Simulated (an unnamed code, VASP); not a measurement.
CsMg3 in VASP and in the unnamed code

Contents of INCAR:

```
PREC = Accurate ; ENCUT = 520
EDIFF = 1E-7 ; ISMEAR = -1
SIGMA = 0.05 ; LREAL = F
LASPH = T ; NELM = 60
ALGO = Normal ; ISIF = 2
LWAVE = F ; LCHARG = F
GGA = PE ; NBANDS = 16
```

File KPOINTS:

```
regular mesh
0
Gamma
  7 6 3
```

POSCAR

```
CsMg3
1.0
    3.6759987499      0.0000000000      0.0000000000
    0.0000000000      4.8007134794      0.0000000000
    0.0000000000      0.0000000000      8.2623356869
Cs Mg
1 3
Direct
    0.5000000000      0.0000000000      0.1375930000
    0.5000000000      0.5000000000      0.7490380000
    0.0000000000      0.5000000000      0.4491800000
    0.0000000000      0.0000000000      0.6641890000
```

input.yaml

```yaml
crystal:
  lattice:
    - [3.6759987499, 0.0, 0.0]
    - [0.0, 4.8007134794, 0.0]
    - [0.0, 0.0, 8.2623356869]
  atoms:
    - { symbol: Cs, position: [0.5, 0.0, 0.137593] }
    - { symbol: Mg, position: [0.5, 0.5, 0.749038] }
    - { symbol: Mg, position: [0.0, 0.5, 0.44918] }
    - { symbol: Mg, position: [0.0, 0.0, 0.664189] }
hamiltonian:
  xc: pbe
  pseudopotentials: { kind: paw }
kpoints:
  mp_grid: { grid: [7, 6, 3] }
scf:
  occupations: { method: fermi_dirac, width: 0.05 }
output:
  forces: true
  stress: true
  eigenvalues: true
```

Change from the starting cell: volume scaled by 0.94.

Alike in both runs: task single point; functional PBE; k mesh 7 × 6 × 3; occupations fermi-dirac, width 0.05 eV; no spin polarisation.

|  | VASP | unnamed code |
| --- | --- | --- |
| version | VASP 6.6.1 | unnamed code |
| potentials or method | VASP PAW PBE potentials, release 64 (Cs_sv, Mg) | unnamed-code PAW |
| plane-wave cutoff (eV) | 520 | 420 |
| valence electrons in the cell | 15 | 39 |

The unnamed code gave:

- gap on the k mesh at the Fermi level (eV): none
- pressure (GPa): 1.0
- largest component of the traceless stress (GPa): 0.88
- rms of the force components (eV/Å): 0.050

Question: Estimate VASP's values.

Answer: gap on the k mesh at the Fermi level (eV): none; pressure (GPa): 0.9; largest component of the traceless stress (GPa): 0.88; rms of the force components (eV/Å): 0.048.

Atom by atom the forces differ by 0.003 eV/Å (rms over components). A gap of «none» marks a metal or a gap that the smearing closes. With one functional, cell and mesh, what is left measures potentials, basis and numerics. The two sets of potentials don't hold the same shells in valence.

Spin-orbit coupling is left out, which matters for the levels of Cs.

Time and hardware:

|  | VASP | unnamed code |
| --- | --- | --- |
| wall time | not given | 8.6 s |
| run on | 1 core | 2 threads |
| processor | Intel Xeon Platinum 8175M (Skylake/Cascade Lake) | Intel Xeon at 2.5 GHz (Skylake/Cascade Lake) |
| launch command | `mpirun -np 1 vasp_std > vasp.out` | `dft run input.yaml --threads 2 --pin off --max-ram 5120MiB --backend cpu --events-out ev --progress --plain --runs-dir out` |

Each time is that of a single run on a host shared with other jobs, which can slow it. A run may also have computed things that aren't shown. The unnamed code was a development build. These times show the scale of the cost.
